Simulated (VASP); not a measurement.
# CdAg in VASP: further runs

Runs on CdAg. Level: r2SCAN. Tasks: single point.

Program: VASP 6.6.1. These are calculated values, not measurements. Logs are shortened: lines on timing, memory, paths and dates and some standing lists are left out, and cuts for length are marked.

### Step 1. The cell of the first run

Symmetry: Pm-3m, No. 221, cubic system. The conventional cell has a = 3.164 Å, b = 3.164 Å, c = 3.164 Å, α = 90.00°, β = 90.00°, γ = 90.00°. Within 3.6 Å of Cd (site symmetry m-3m) lie 8 Ag at 2.74 Å and 6 Cd at 3.16 Å. Ag (site symmetry m-3m) has 8 Cd at 2.74 Å and 6 Ag at 3.16 Å within 3.6 Å.

### Step 2. Single point, r2SCAN (strain -0.050 along x and y, -0.050 along z)

The input, POSCAR:

```
CdAg
1.0
    3.1635000000      0.0000000000      0.0000000000
    0.0000000000      3.1635000000      0.0000000000
    0.0000000000      0.0000000000      3.1635000000
Cd Ag
1 1
Direct
    0.5000000000      0.5000000000      0.5000000000
    0.0000000000      0.0000000000      0.0000000000
```

The input, INCAR.step1:

```
SYSTEM = CdAg
PREC     = Accurate       ! precision mode
ENCUT    = 520            ! plane-wave cutoff, eV
ISMEAR   = 0              ! smearing method
SIGMA    = 0.15           ! smearing width, eV
LREAL    = .FALSE.        ! projectors in reciprocal space
LASPH    = .TRUE.         ! aspherical terms in the spheres
NELM     = 60             ! most SCF steps
NBANDS   = 18             ! bands
GGA      = PE             ! functional
ALGO     = Normal         ! electronic algorithm
EDIFF    = 1E-4           ! SCF threshold, eV
LWAVE    = .TRUE.         ! write WAVECAR
LCHARG   = .FALSE.        ! write CHGCAR
```

The input, INCAR.step2:

```
SYSTEM = CdAg
PREC     = Accurate       ! precision mode
ENCUT    = 520            ! plane-wave cutoff, eV
EDIFF    = 1E-6           ! SCF threshold, eV
ISMEAR   = 0              ! smearing method
SIGMA    = 0.15           ! smearing width, eV
LREAL    = .FALSE.        ! projectors in reciprocal space
LASPH    = .TRUE.         ! aspherical terms in the spheres
NELM     = 60             ! most SCF steps
ALGO     = Normal         ! electronic algorithm
ISIF     = 2              ! what is computed and relaxed
LWAVE    = .FALSE.        ! write WAVECAR
LCHARG   = .TRUE.         ! write CHGCAR
METAGGA  = R2SCAN         ! meta-GGA
LMIXTAU  = .TRUE.       
LELF     = .TRUE.         ! ELF
LVHAR    = .TRUE.       
NBANDS   = 18             ! bands
ISTART   = 1
```

The input, KPOINTS:

```
regular mesh
0
G
  14 14 14
  0 0 0
```

Potentials or basis: VASP PAW PBE potentials, release 64 (Cd, Ag).

Launch:

```console
cat potpaw_PBE.64/Cd/POTCAR potpaw_PBE.64/Ag/POTCAR > POTCAR
cp INCAR.step1 INCAR
mpirun -np 1 vasp_std > vasp.out
cp INCAR.step2 INCAR
mpirun -np 1 vasp_std > vasp.out
```

OUTCAR:

```text
SYSTEM = CdAg
   PREC = Accurate
   ENCUT = 520
   EDIFF = 1E-6
   ISMEAR = 0
   LREAL = .FALSE.
   LASPH = .TRUE.
   NELM = 60
   ISIF = 2
   METAGGA = R2SCAN
   ISTART = 1

 ion  position               nearest neighbor table
   1  0.500  0.500  0.500-   2 2.74   2 2.74   2 2.74   2 2.74   2 2.74   2 2.74   2 2.74   2 2.74

   2  0.000  0.000  0.000-   1 2.74   1 2.74   1 2.74   1 2.74   1 2.74   1 2.74   1 2.74   1 2.74

  LATTYP: Found a simple cubic cell.
 ALAT       =     3.1635000000

  Lattice vectors:

 A1 = (   3.1635000000,   0.0000000000,   0.0000000000)
 A2 = (   0.0000000000,   3.1635000000,   0.0000000000)
 A3 = (   0.0000000000,   0.0000000000,   3.1635000000)

Analysis of symmetry for initial positions (statically):
=====================================================================
 Subroutine PRICEL returns:
 Original cell was already a primitive cell.

 Routine SETGRP: Setting up the symmetry group for a
 simple cubic supercell.

 Subroutine GETGRP returns: Found 48 space group operations
 (whereof 48 operations were pure point group operations)
 out of a pool of 48 trial point group operations.

The static configuration has the point symmetry O_h .

Analysis of symmetry for dynamics (positions and initial velocities):
=====================================================================
 Subroutine PRICEL returns:
 Original cell was already a primitive cell.

 Routine SETGRP: Setting up the symmetry group for a
 simple cubic supercell.

 Subroutine GETGRP returns: Found 48 space group operations
 (whereof 48 operations were pure point group operations)
 out of a pool of 48 trial point group operations.

The dynamic configuration has the point symmetry O_h .

 Subroutine INISYM returns: Found 48 space group operations
 (whereof 48 operations are pure point group operations),
 and found     1 'primitive' translations

----------------------------------------------------------------------------------------

                                     Primitive cell

  volume of cell :      31.6595

  direct lattice vectors                    reciprocal lattice vectors
     3.163500000  0.000000000  0.000000000     0.316105579  0.000000000  0.000000000
     0.000000000  3.163500000  0.000000000     0.000000000  0.316105579  0.000000000
     0.000000000  0.000000000  3.163500000     0.000000000  0.000000000  0.316105579

  length of vectors
     3.163500000  3.163500000  3.163500000     0.316105579  0.316105579  0.316105579

  position of ions in fractional coordinates (direct lattice)
     0.500000000  0.500000000  0.500000000
     0.000000000  0.000000000  0.000000000

  ion indices of the primitive-cell ions
   primitive index   ion index
                 1           1
                 2           2

----------------------------------------------------------------------------------------

 KPOINTS: regular mesh

Automatic generation of k-mesh.
 Grid dimensions read from file:
 generate k-points for:   14   14   14

 Generating k-lattice:

  Cartesian coordinates                     Fractional coordinates (reciprocal lattice)
     0.022578970  0.000000000  0.000000000     0.071428571  0.000000000  0.000000000
     0.000000000  0.022578970  0.000000000     0.000000000  0.071428571  0.000000000
     0.000000000  0.000000000  0.022578970     0.000000000  0.000000000  0.071428571

  Length of vectors
     0.022578970  0.022578970  0.022578970

  Shift w.r.t. Gamma in fractional coordinates (k-lattice)
     0.000000000  0.000000000  0.000000000

 Subroutine IBZKPT returns following result:
 ===========================================

 Found    120 irreducible k-points:

 Following reciprocal coordinates:
            Coordinates               Weight
  0.000000  0.000000  0.000000      1.000000
  0.071429  0.000000  0.000000      6.000000
  0.142857  0.000000  0.000000      6.000000
  0.214286  0.000000  0.000000      6.000000
  0.285714  0.000000  0.000000      6.000000
  0.357143  0.000000  0.000000      6.000000
[... 16 lines left out ...]
  0.285714  0.214286  0.000000     24.000000
  0.357143  0.214286  0.000000     24.000000
 [... further k-points ...]
   k-points           NKPTS =    120   k-points in BZ     NKDIM =    120   number of bands    NBANDS=     18
   number of dos      NEDOS =    301   number of ions     NIONS =      2
   total plane-waves  NPLWV =  13824
   dimension x,y,z NGX =    24 NGY =   24 NGZ =   24
   dimension x,y,z NGXF=    48 NGYF=   48 NGZF=   48
   ions per type =               1   1
   NGX,Y,Z   is equivalent  to a cutoff of  12.61, 12.61, 12.61 a.u.
   NGXF,Y,Z  is equivalent  to a cutoff of  25.22, 25.22, 25.22 a.u.
 SYSTEM =  CdAg
   PREC   = accura    normal or accurate (medium, high low for compatibility)
   ISTART =      1    job   : 0-new  1-cont  2-samecut
   ICHARG =      0    charge: 1-file 2-atom 10-const
   ISPIN  =      1    spin polarized calculation?
   LNONCOLLINEAR =      F non collinear calculations
   LSORBIT =      F    spin-orbit coupling
   LASPH  =      T    aspherical Exc in radial PAW
   ENCUT  =  520.0 eV  38.22 Ry    6.18 a.u.   5.88  5.88  5.88*2*pi/ulx,y,z
   NELM   =     60;   NELMIN=  2; NELMDL=  0     # of ELM steps
   EDIFF  = 0.1E-05   stopping-criterion for ELM
   LREAL  =      F    real-space projection
   EDIFFG = 0.1E-04   stopping-criterion for IOM
   NSW    =      0    number of steps for IOM
   IBRION =     -1    ionic relax: 0-MD 1-quasi-New 2-CG
   NFREE  =      0    steps in history (QN), initial steepest desc. (CG)
   ISIF   =      2    stress and relaxation
   ISYM   =      2    0-nonsym 1-usesym 2-fastsym
   POTIM  = 0.5000    time-step for ionic-motion
   TEBEG  =    0.0;   TEEND  =   0.0 temperature during run
   PSTRESS=    0.0 pullay stress
   NELECT =      23.0000    total number of electrons
   NUPDOWN=      -1.0000    fix difference up-down
   EMIN   =  10.00;   EMAX   =-10.00  energy-range for DOS
   EFERMI =   0.00;   METHOD = LEGACY
   ISMEAR =     0;   SIGMA  =   0.15  broadening in eV -4-tet -1-fermi 0-gaus
   EFERMI_NEDOS =   21; number of points for ismear=-14 and -15
   IALGO  =     38    algorithm
   IMIX   =      4    mixing-type and parameters
     AMIX     =   0.40;   BMIX     =  1.00
     AMIX_MAG =   1.60;   BMIX_MAG =  1.00
  volume/ion in A,a.u.               =      15.83       106.82
  Fermi-wavevector in a.u.,A,eV,Ry     =   1.471690  2.781090 29.468461  2.165871
  Thomas-Fermi vector in A             =   2.586795
   LORBIT       =      0    0 simple, 1 ext, 2 COOP (PROOUT), +10 PAW based schemes
   METAGGA = R2SCAN    functional components
   LHFCALC =     F    Hartree Fock is set to
   AEXX    =    0.0000 exact exchange contribution
   IVDW    =     0    specifies the selected vdW correction
   LEPSILON=     F    determine dielectric tensor
   LRPA    =     F    only Hartree local field effects (RPA)
 non-spin polarized calculation
 Gauss-broadening in eV      SIGMA  =   0.15
  energy-cutoff  :      520.00
  volume of cell :       31.66
 maximum number of plane-waves:       876
 NGX is ok and might be reduce to    24
   NGX = 11   NGY = 11   NGZ = 11

 number of electron      23.0000019 magnetization

 Free energy of the ion-electron system (eV)
  ---------------------------------------------------
  ext. energy  EPLUGINS =         0.00000000
  ---------------------------------------------------
  free energy    TOTEN  =       -41.20278303 eV

  energy without entropy =      -41.19967604  energy(sigma->0) =      -41.20122953

 E-fermi :   7.6782     XC(G=0): -13.7169

 val. band max:        7.5413517550   @ k =   0.5000   0.5000   0.2143
 cond. band min:       7.7102903808   @ k =   0.4286   0.3571   0.2143
 fundamental gap:      0.1689386258
 Fermi energy:         7.6781590652

 k-point     1 :       0.0000    0.0000    0.0000
  band No.  band energies     occupation
      1      -3.0833      2.00000
      2      -3.0833      2.00000
      3      -2.7992      2.00000
      4      -1.9887      2.00000
      5      -1.9887      2.00000
      6      -1.9887      2.00000
[... 10 lines left out ...]
     17      19.9884      0.00000
     18      25.9385      0.00000

 k-point     2 :       0.0714    0.0000    0.0000
  band No.  band energies     occupation
      1      -3.0647      2.00000
      2      -3.0445      2.00000
      3      -2.7053      2.00000
      4      -1.9964      2.00000
      5      -1.9964      2.00000
      6      -1.9784      2.00000
[... 10 lines left out ...]
     17      20.7618      0.00000
     18      25.6134      0.00000

 k-point     3 :       0.1429    0.0000    0.0000
  band No.  band energies     occupation
      1      -3.0116      2.00000
      2      -2.9414      2.00000
      3      -2.4199      2.00000
      4      -2.0177      2.00000
      5      -2.0177      2.00000
      6      -1.9494      2.00000
[... 10 lines left out ...]
     17      22.6405      0.00000
     18      24.8750      0.00000

 k-point     4 :       0.2143    0.0000    0.0000
  band No.  band energies     occupation
      1      -2.9321      2.00000
      2      -2.7973      2.00000
      3      -2.0482      2.00000
      4      -2.0482      2.00000
      5      -1.9499      2.00000
      6      -1.9065      2.00000
[... 10 lines left out ...]
     17      24.0501      0.00000
     18      24.9793      0.00000

 k-point     5 :       0.2857    0.0000    0.0000
  band No.  band energies     occupation
      1      -2.8394      2.00000
      2      -2.6379      2.00000
      3      -2.0815      2.00000
      4      -2.0815      2.00000
      5      -1.8576      2.00000
      6      -1.3241      2.00000
[... 10 lines left out ...]
     17      23.3058      0.00000
     18      24.4971      0.00000

 k-point     6 :       0.3571    0.0000    0.0000
  band No.  band energies     occupation
      1      -2.7514      2.00000
      2      -2.4931      2.00000
      3      -2.1109      2.00000
      4      -2.1109      2.00000
      5      -1.8123      2.00000
      6      -0.6072      2.00000
[... 307 lines left out ...]
 k-point    21 :       0.5000    0.1429    0.0000
  band No.  band energies     occupation
      1      -2.6343      2.00000
      2      -2.3926      2.00000
      3      -2.2243      2.00000
      4      -2.2073      2.00000
      5      -1.9290      2.00000
      6       0.7798      2.00000
[... 10 lines left out ...]
     17      20.5498      0.00000
     18      21.6774      0.00000

 k-point    22 :       0.2143    0.2143    0.0000
  band No.  band energies     occupation
      1      -2.7948      2.00000
      2      -2.5033      2.00000
      3      -2.3922      2.00000
      4      -2.1799      2.00000
      5      -1.9254      2.00000
      6      -0.9717      2.00000
[... 10 lines left out ...]
     17      23.8470      0.00000
     18      24.2709      0.00000

 k-point    23 :       0.2857    0.2143    0.0000
  band No.  band energies     occupation
      1      -2.7402      2.00000
      2      -2.4832      2.00000
      3      -2.3242      2.00000
      4      -2.2284      2.00000
      5      -1.9682      2.00000
      6      -0.3995      2.00000
[... 10 lines left out ...]
     17      23.1454      0.00000
     18      25.0044      0.00000

 k-point    24 :       0.3571    0.2143    0.0000
  band No.  band energies     occupation
      1      -2.6935      2.00000
      2      -2.5529      2.00000
      3      -2.2607      2.00000
      4      -2.1711      2.00000
      5      -2.0207      2.00000
      6       0.2086      2.00000
[... 10 lines left out ...]
     17      22.3707      0.00000
     18      23.5341      0.00000

 [... further k-points ...]

------------------------ aborting loop because EDIFF is reached ----------------------------------------

  FORCE on cell =-STRESS in cart. coord.  units (eV):
  Direction    XX          YY          ZZ          XY          YZ          ZX
  --------------------------------------------------------------------------------------
  -------------------------------------------------------------------------------------
  Total        4.8376444      4.8376444      4.8376444      0.0000000      0.0000000     -0.0000000
  in kB      244.8166816    244.8166816    244.8166816      0.0000000      0.0000000     -0.0000000
  external PRESSURE =     244.8166816 kB  Pullay stress =       0.0000000 kB

 VOLUME and BASIS-vectors are now :
 -----------------------------------------------------------------------------
  energy-cutoff  :      520.00
  volume of cell :       31.66
      direct lattice vectors                 reciprocal lattice vectors
     3.163500000  0.000000000  0.000000000     0.316105579  0.000000000  0.000000000
     0.000000000  3.163500000  0.000000000     0.000000000  0.316105579  0.000000000
     0.000000000  0.000000000  3.163500000     0.000000000  0.000000000  0.316105579

 POSITION                                       TOTAL-FORCE (eV/Angst)
 -----------------------------------------------------------------------------------
      1.58175      1.58175      1.58175         0.000000      0.000000      0.000000
      0.00000      0.00000      0.00000         0.000000      0.000000      0.000000
 -----------------------------------------------------------------------------------
    total drift:                                0.000000      0.000000     -0.000000

  FREE ENERGIE OF THE ION-ELECTRON SYSTEM (eV)
  ---------------------------------------------------
  free  energy   TOTEN  =       -41.2027830286 eV

  energy  without entropy=      -41.1996760374  energy(sigma->0) =      -41.20122953
```

Wall time 49 s (1 thread of Intel Xeon 6975P-C (Granite Rapids), shared host); peak memory 0.19 GiB.

What came out:

| Property | Result |
| --- | --- |
| Free energy | -41.2028 eV |
| Pressure | 24.5 GPa |
| Band gap on the k mesh | zero (an odd number of electrons rules out a gap without spin polarisation) |

Caveat: the cell differs from its parent crystal (strain -0.050 along x and y, -0.050 along z); the cell stands under pressure; the PAW data sets were made with another functional, which shifts forces and pressure a little.

### Step 3. Single point, r2SCAN (strain +0.050 along x and y, +0.050 along z)

The input, POSCAR:

```
CdAg
1.0
    3.4965000000      0.0000000000      0.0000000000
    0.0000000000      3.4965000000      0.0000000000
    0.0000000000      0.0000000000      3.4965000000
Cd Ag
1 1
Direct
    0.5000000000      0.5000000000      0.5000000000
    0.0000000000      0.0000000000      0.0000000000
```

INCAR.step1: that of step 2 with these lines changed.

```diff
@@ -7,3 +7,3 @@
 LASPH    = .TRUE.         ! aspherical terms in the spheres
-NELM     = 60             ! most SCF steps
+NELM     = 80             ! most SCF steps
 NBANDS   = 18             ! bands
```

INCAR.step2: that of step 2 with these lines changed.

```diff
@@ -8,3 +8,3 @@
 LASPH    = .TRUE.         ! aspherical terms in the spheres
-NELM     = 60             ! most SCF steps
+NELM     = 80             ! most SCF steps
 ALGO     = Normal         ! electronic algorithm
```

KPOINTS is that of step 2.

Potentials or basis: VASP PAW PBE potentials, release 64 (Cd, Ag).

Launch:

```console
cat potpaw_PBE.64/Cd/POTCAR potpaw_PBE.64/Ag/POTCAR > POTCAR
cp INCAR.step1 INCAR
mpirun -np 1 vasp_std > vasp.out
cp INCAR.step2 INCAR
mpirun -np 1 vasp_std > vasp.out
```

Wall time 1.7 min (1 thread of Intel Xeon 6975P-C (Granite Rapids), shared host); peak memory 0.23 GiB.

It converged, with:

| Quantity | Value |
| --- | --- |
| Free energy | -41.4350 eV |
| Pressure | -7.8 GPa |
| Band gap on the k mesh | zero (an odd number of electrons rules out a gap without spin polarisation) |

Levels at points of the mesh, in eV from the Fermi level:
| k point | band 9 | band 10 | band 11 | band 12 | band 13 | band 14 | band 15 | band 16 |
| --- | --- | --- | --- | --- | --- | --- | --- | --- |
| (0.00, 0.00, 0.00) | -4.41 | -4.41 | -4.41 | 4.97 | 4.97 | 4.97 | 8.30 | 10.01 |
| (0.50, 0.00, 0.00) | -4.87 | -4.50 | -4.46 | -2.90 | 9.59 | 9.59 | 10.09 | 10.09 |
| (0.50, 0.50, 0.00) | -4.52 | -4.19 | -1.07 | -1.07 | 0.79 | 1.43 | 10.67 | 11.70 |
| (0.50, 0.50, 0.50) | -4.17 | -4.17 | 1.93 | 3.92 | 3.92 | 3.92 | 3.97 | 3.97 |

Caveat: the cell differs from its parent crystal (strain +0.050 along x and y, +0.050 along z); the cell stands under tension; the PAW data sets were made with another functional, which shifts forces and pressure a little.

(Continued in part 2 of 2.)

The gap in the log of VASP goes by the Fermi energy; the results here count the filled bands.